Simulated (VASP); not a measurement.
## Results of a VASP single-point calculation on CaZn$_{2}$P$_{2}$ (strained measured structure)

POSCAR

```
Ca Zn P
 1.0000000000000000
     4.1558362188298696    0.0000000000000000    0.0000000000000000
    -2.0779181094149348    3.5990597394741322    0.0000000000000000
     0.0000000000000000    0.0000000000000000    6.6869344536000002
 Ca  Zn  P
   1   2   2
Cartesian
 -0.0000000000000000  0.0000000000000000 -0.0000000000000000
 -0.0000000000000001  2.3993731596494214  4.2462007308589289
  2.0779181094149339  1.1996865798247107  2.4407337227410726
 -0.0000000000000001  2.3993731596494214  1.7597094767888497
  2.0779181094149339  1.1996865798247107  4.9272249768111509
```

```json
{
 "gap between bands v and c": "0.55 eV",
 "least direct gap": "0.58 eV",
 "largest force": "0.14 eV/Å"
}
```

Band v is the last that the valence electrons fill when counted band by band, and c is the next. Levels in eV from the top of v:

| point | v−1 | v | c | c+1 |
| --- | --- | --- | --- | --- |
| Γ | -0.08 | 0.00 | 0.58 | 1.53 |
| M | -2.10 | -1.41 | 0.69 | 2.83 |
| K | -2.37 | -2.13 | 2.97 | 3.30 |
| A | -0.83 | -0.83 | 0.66 | 1.85 |
| L | -1.22 | -1.00 | 1.36 | 1.66 |
| H | -1.62 | -1.62 | 2.36 | 2.36 |

Task: Which of these levels of theory gave these results?
A. PBE
B. PBE with spin–orbit coupling
C. PBE0
D. PBEsol
E. r²SCAN
F. HSE06
G. LDA

Result: A.

The INCAR was:

```
LASPH = .TRUE.
LREAL = .FALSE.
NELM = 120
NSW = 0
LCHARG = .FALSE.
PREC = Accurate
GGA = PE
SIGMA = 0.02
EDIFF = 1E-7
ISMEAR = -1
NBANDS = 30
IBRION = -1
LWAVE = .FALSE.
ISIF = 2
ENCUT = 520
```

The PBE single point behind this (5 atoms in its input) needed 2.9 min on one MPI rank of Intel Xeon Platinum 8488C. Command: `mpirun -np 1 vasp_std`. The host was shared with other jobs.
